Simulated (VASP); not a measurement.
# YSi2Ni2 (I4/mmm) in VASP: notebook, part 2 of 2

VASP 6.6.1.

### 3 Single point, revPBE+D3(BJ)

INCAR

```
ALGO = Fast
EDIFF = 1E-6
ENCUT = 520
GGA = RE
ISIF = 2
ISMEAR = 0
IVDW = 12
LASPH = True
LCHARG = True
LELF = True
LREAL = False
LVHAR = True
LWAVE = False
NBANDS = 28
NELM = 100
PREC = Accurate
SIGMA = 0.1
```

KPOINTS

```
k-points
0
Gamma
  12 12 12
```

POSCAR

```
YSi2Ni2
1.0
   -1.9596786193      1.9596786193      4.7322386500
    1.9596786193     -1.9596786193      4.7322386500
    1.9596786193      1.9596786193     -4.7322386500
Y Si Ni
1 2 2
Direct
    0.0000000000      0.0000000000      0.0000000000
    0.3739757597      0.3739757597      0.0000000000
    0.6260242403      0.6260242403      0.0000000000
    0.7500000000      0.2500000000      0.5000000000
    0.2500000000      0.7500000000      0.5000000000
```

Potentials or basis: VASP PAW PBE potentials, release 64 (Y_sv, Si, Ni).

On the command line:

```bash
$ cat potpaw_PBE.64/Y_sv/POTCAR potpaw_PBE.64/Si/POTCAR potpaw_PBE.64/Ni/POTCAR > POTCAR
$ mpirun -np 1 vasp_std > vasp.out
```

OUTCAR:

```text
EDIFF = 1E-6
   ENCUT = 520
   GGA = RE
   ISIF = 2
   ISMEAR = 0
   IVDW = 12
   LASPH = True
   LREAL = False
   NELM = 100
   PREC = Accurate
 IVDW          = 12

 ion  position               nearest neighbor table
   1  0.000  0.000  0.000-   3 3.02   3 3.02   3 3.02   2 3.02   3 3.02   2 3.02   2 3.02   2 3.02
                             5 3.07   4 3.07   5 3.07   4 3.07   4 3.07   4 3.07   5 3.07   5 3.07
   2  0.374  0.374  0.000-   4 2.28   5 2.28   5 2.28   4 2.28   3 2.39   1 3.02   1 3.02   1 3.02
                             1 3.02   1 3.54
   3  0.626  0.626  0.000-   5 2.28   4 2.28   4 2.28   5 2.28   2 2.39   1 3.02   1 3.02   1 3.02
                             1 3.02   1 3.54
   4  0.750  0.250  0.500-   2 2.28   3 2.28   2 2.28   3 2.28   5 2.77   5 2.77   5 2.77   5 2.77
                             1 3.07   1 3.07   1 3.07   1 3.07
   5  0.250  0.750  0.500-   2 2.28   3 2.28   2 2.28   3 2.28   4 2.77   4 2.77   4 2.77   4 2.77
                             1 3.07   1 3.07   1 3.07   1 3.07

  LATTYP: Found a body centered tetragonal cell.
 ALAT       =     3.9193572386
 C/A-ratio  =     2.4148034292

  Lattice vectors:

 A1 = (  -1.9596786193,   1.9596786193,   4.7322386500)
 A2 = (   1.9596786193,  -1.9596786193,   4.7322386500)
 A3 = (   1.9596786193,   1.9596786193,  -4.7322386500)

Analysis of symmetry for initial positions (statically):
=====================================================================
 Subroutine PRICEL returns:
 Original cell was already a primitive cell.

 Routine SETGRP: Setting up the symmetry group for a
 body centered tetragonal supercell.

 Subroutine GETGRP returns: Found 16 space group operations
 (whereof 16 operations were pure point group operations)
 out of a pool of 16 trial point group operations.

The static configuration has the point symmetry D_4h.

Analysis of symmetry for dynamics (positions and initial velocities):
=====================================================================
 Subroutine PRICEL returns:
 Original cell was already a primitive cell.

 Routine SETGRP: Setting up the symmetry group for a
 body centered tetragonal supercell.

 Subroutine GETGRP returns: Found 16 space group operations
 (whereof 16 operations were pure point group operations)
 out of a pool of 16 trial point group operations.

The dynamic configuration has the point symmetry D_4h.

 Subroutine INISYM returns: Found 16 space group operations
 (whereof 16 operations are pure point group operations),
 and found     1 'primitive' translations

----------------------------------------------------------------------------------------

                                     Primitive cell

  volume of cell :      72.6936

  direct lattice vectors                    reciprocal lattice vectors
    -1.959678619  1.959678619  4.732238650     0.000000000  0.255143877  0.105658239
     1.959678619 -1.959678619  4.732238650     0.255143877  0.000000000  0.105658239
     1.959678619  1.959678619 -4.732238650     0.255143877  0.255143877  0.000000000

  length of vectors
     5.484046245  5.484046245  5.484046245     0.276155864  0.276155864  0.360827931

[... 44 lines left out ...]
  0.083333  0.000000  0.000000      8.000000
  0.166667  0.000000 -0.000000      8.000000
  0.250000 -0.000000  0.000000      8.000000
  0.333333  0.000000  0.000000      8.000000
  0.416667  0.000000 -0.000000      8.000000
[... 16 lines left out ...]
  0.500000  0.166667  0.000000     16.000000
 -0.416667  0.166667  0.000000     16.000000
 [... further k-points ...]
   k-points           NKPTS =    163   k-points in BZ     NKDIM =    163   number of bands    NBANDS=     28
   number of dos      NEDOS =    301   number of ions     NIONS =      5
   total plane-waves  NPLWV =  74088
   dimension x,y,z NGX =    42 NGY =   42 NGZ =   42
   dimension x,y,z NGXF=    84 NGYF=   84 NGZF=   84
   ions per type =               1   2   2
   NGX,Y,Z   is equivalent  to a cutoff of  12.73, 12.73, 12.73 a.u.
   NGXF,Y,Z  is equivalent  to a cutoff of  25.46, 25.46, 25.46 a.u.
 SYSTEM =  unknown system
   PREC   = accura    normal or accurate (medium, high low for compatibility)
   ISTART =      0    job   : 0-new  1-cont  2-samecut
   ICHARG =      2    charge: 1-file 2-atom 10-const
   ISPIN  =      1    spin polarized calculation?
   LNONCOLLINEAR =      F non collinear calculations
   LSORBIT =      F    spin-orbit coupling
   LASPH  =      T    aspherical Exc in radial PAW
   ENCUT  =  520.0 eV  38.22 Ry    6.18 a.u.  10.20 10.20 10.20*2*pi/ulx,y,z
   NELM   =    100;   NELMIN=  2; NELMDL= -5     # of ELM steps
   EDIFF  = 0.1E-05   stopping-criterion for ELM
   LREAL  =      F    real-space projection
   EDIFFG = 0.1E-04   stopping-criterion for IOM
   NSW    =      0    number of steps for IOM
   IBRION =     -1    ionic relax: 0-MD 1-quasi-New 2-CG
   NFREE  =      0    steps in history (QN), initial steepest desc. (CG)
   ISIF   =      2    stress and relaxation
   ISYM   =      2    0-nonsym 1-usesym 2-fastsym
   POTIM  = 0.5000    time-step for ionic-motion
   TEBEG  =    0.0;   TEEND  =   0.0 temperature during run
   PSTRESS=    0.0 pullay stress
   NELECT =      39.0000    total number of electrons
   NUPDOWN=      -1.0000    fix difference up-down
   EMIN   =  10.00;   EMAX   =-10.00  energy-range for DOS
   EFERMI =   0.00;   METHOD = LEGACY
   ISMEAR =     0;   SIGMA  =   0.10  broadening in eV -4-tet -1-fermi 0-gaus
   EFERMI_NEDOS =   21; number of points for ismear=-14 and -15
   IALGO  =     68    algorithm
   IMIX   =      4    mixing-type and parameters
     AMIX     =   0.40;   BMIX     =  1.00
     AMIX_MAG =   1.60;   BMIX_MAG =  1.00
  volume/ion in A,a.u.               =      14.54        98.11
  Fermi-wavevector in a.u.,A,eV,Ry     =   1.330243  2.513794 24.076134  1.769546
  Thomas-Fermi vector in A             =   2.459344
   LORBIT       =      0    0 simple, 1 ext, 2 COOP (PROOUT), +10 PAW based schemes
   GGA     = RE    functional components
   LHFCALC =     F    Hartree Fock is set to
   AEXX    =    0.0000 exact exchange contribution
   IVDW    =    12    specifies the selected vdW correction
   LEPSILON=     F    determine dielectric tensor
   LRPA    =     F    only Hartree local field effects (RPA)
 non-spin polarized calculation
 RMM-DIIS sequential band-by-band and
 Gauss-broadening in eV      SIGMA  =   0.10
  energy-cutoff  :      520.00
  volume of cell :       72.69
 maximum number of plane-waves:      1986
 NGX is ok and might be reduce to    42
   NGX = 21   NGY = 21   NGZ = 21

 number of electron      38.9999997 magnetization

 Free energy of the ion-electron system (eV)
  ---------------------------------------------------
  ext. energy  EPLUGINS =         0.00000000
  ---------------------------------------------------
  free energy    TOTEN  =       -30.85592576 eV

  energy without entropy =      -30.83897345  energy(sigma->0) =      -30.84744961

 E-fermi :   8.1733     XC(G=0): -11.6503

 val. band max:        8.1703998975   @ k =  -0.1667   0.1667   0.0833
 cond. band min:       8.1738047908   @ k =  -0.3333  -0.4167   0.3333
 fundamental gap:      0.0034048932
 Fermi energy:         8.1732772696

 k-point     1 :       0.0000    0.0000    0.0000
  band No.  band energies     occupation
      1     -33.7838      2.00000
      2     -13.8682      2.00000
      3     -13.7910      2.00000
      4     -13.7910      2.00000
      5      -2.9530      2.00000
      6       1.6198      2.00000
[... 733 lines left out ...]
     27      13.8447      0.00000
     28      15.3973      0.00000

 [... further k-points ...]

------------------------ aborting loop because EDIFF is reached ----------------------------------------

 Edisp (eV)   -4.27890

 E8    (eV) :    -3.0306

  FORCE on cell =-STRESS in cart. coord.  units (eV):
  Direction    XX          YY          ZZ          XY          YZ          ZX
  --------------------------------------------------------------------------------------
  -------------------------------------------------------------------------------------
  Total      -1.02288    -1.02288    -1.10844     0.00000     0.00000    -0.00000
  in kB     -22.54450   -22.54450   -24.43018     0.00000     0.00000    -0.00000
  external pressure =      -23.17 kB  Pullay stress =        0.00 kB

 VOLUME and BASIS-vectors are now :
 -----------------------------------------------------------------------------
  energy-cutoff  :      520.00
  volume of cell :       72.69
      direct lattice vectors                 reciprocal lattice vectors
    -1.959678619  1.959678619  4.732238650     0.000000000  0.255143877  0.105658239
     1.959678619 -1.959678619  4.732238650     0.255143877  0.000000000  0.105658239
     1.959678619  1.959678619 -4.732238650     0.255143877  0.255143877  0.000000000

 POSITION                                       TOTAL-FORCE (eV/Angst)
 -----------------------------------------------------------------------------------
      0.00000      0.00000      0.00000         0.000000      0.000000     -0.000000
      0.00000      0.00000      3.53949         0.000000      0.000000      0.105162
      0.00000      0.00000      5.92499        -0.000000     -0.000000     -0.105162
      0.00000      1.95968      2.36612         0.000000      0.000000     -0.000000
      1.95968      0.00000      2.36612         0.000000      0.000000      0.000000
 -----------------------------------------------------------------------------------
    total drift:                               -0.000000     -0.000000      0.000000

  FREE ENERGIE OF THE ION-ELECTRON SYSTEM (eV)
  ---------------------------------------------------
  free  energy   TOTEN  =       -35.1348210241 eV

  energy  without entropy=      -35.1178687098  energy(sigma->0) =      -35.12634487
```

OSZICAR:

```text
N       E                     dE             d eps       ncg     rms          rms(c)
DAV:   1     0.248677874398E+03    0.24868E+03   -0.17646E+04  9128   0.154E+03
DAV:   2    -0.169226121374E+02   -0.26560E+03   -0.25584E+03  9216   0.349E+02
DAV:   3    -0.341743399703E+02   -0.17252E+02   -0.16748E+02 10928   0.951E+01
DAV:   4    -0.350056603333E+02   -0.83132E+00   -0.82466E+00 14716   0.171E+01
[... 11 lines left out ...]
RMM:  16    -0.308559416521E+02   -0.31917E-04   -0.28258E-04 16956   0.595E-02    0.945E-02
RMM:  17    -0.308559878648E+02   -0.46213E-04   -0.14905E-04 16225   0.462E-02    0.115E-01
RMM:  18    -0.308559229197E+02    0.64945E-04   -0.23165E-04 15761   0.103E-01    0.186E-02
RMM:  19    -0.308559250066E+02   -0.20868E-05   -0.26411E-05 15263   0.265E-02    0.131E-02
RMM:  20    -0.308559257643E+02   -0.75770E-06   -0.93574E-06 11311   0.112E-02
   1 F= -.35134821E+02 E0= -.35126345E+02  d E =-.169523E-01
```

stdout:

```text
POSCAR found type information on POSCAR Y SiNi
 POSCAR found :  3 types and       5 ions
 scaLAPACK will be used
 -----------------------------------------------------------------------------
|                                                                             |
|                                                                             |
|     You enforced a specific xc type in the INCAR file but a different       |
|     I HOPE YOU KNOW WHAT YOU ARE DOING!                                     |
|                                                                             |
 -----------------------------------------------------------------------------

 LDA part: xc-table for (Slater+PW92), standard interpolation
 POSCAR, INCAR and KPOINTS ok, starting setup
 FFT: planning ... GRIDC
 FFT: planning ... GRID_SOFT
 FFT: planning ... GRID
 WAVECAR not read
 entering main loop
WARNING in EDDRMM: call to ZHEGV failed, returncode =   6  3     20
WARNING in EDDRMM: call to ZHEGV failed, returncode =   6  3     21
WARNING in EDDRMM: call to ZHEGV failed, returncode =   6  3      9
```

Run time: 17 min. Hardware: 1 thread of Intel Xeon Platinum 8488C (Sapphire Rapids), shared host; peak memory 0.54 GiB.

What came out:

```yaml
Free_energy: -35.1348 eV
Pressure: -2.3 GPa
Largest_force: 0.105 eV/Å
Band_gap_on_the_k_mesh: none (metal or under the smearing width)
Dispersion_energy_per_atom: -0.856 eV
```

Forces in eV/Å, atoms in the order of the input:
```
Y    0.000  0.000  0.000
Si   0.000  0.000  0.105
Si   0.000  0.000 -0.105
Ni   0.000  0.000  0.000
Ni   0.000  0.000  0.000
```

Stress tensor (GPa, compression positive):
```
-2.25  0.00  0.00
 0.00 -2.25  0.00
 0.00  0.00 -2.44
```

Caveat: the PAW data sets were made with another functional, which shifts forces and pressure a little; pairwise dispersion overbinds metals, which lowers pressure and volume.
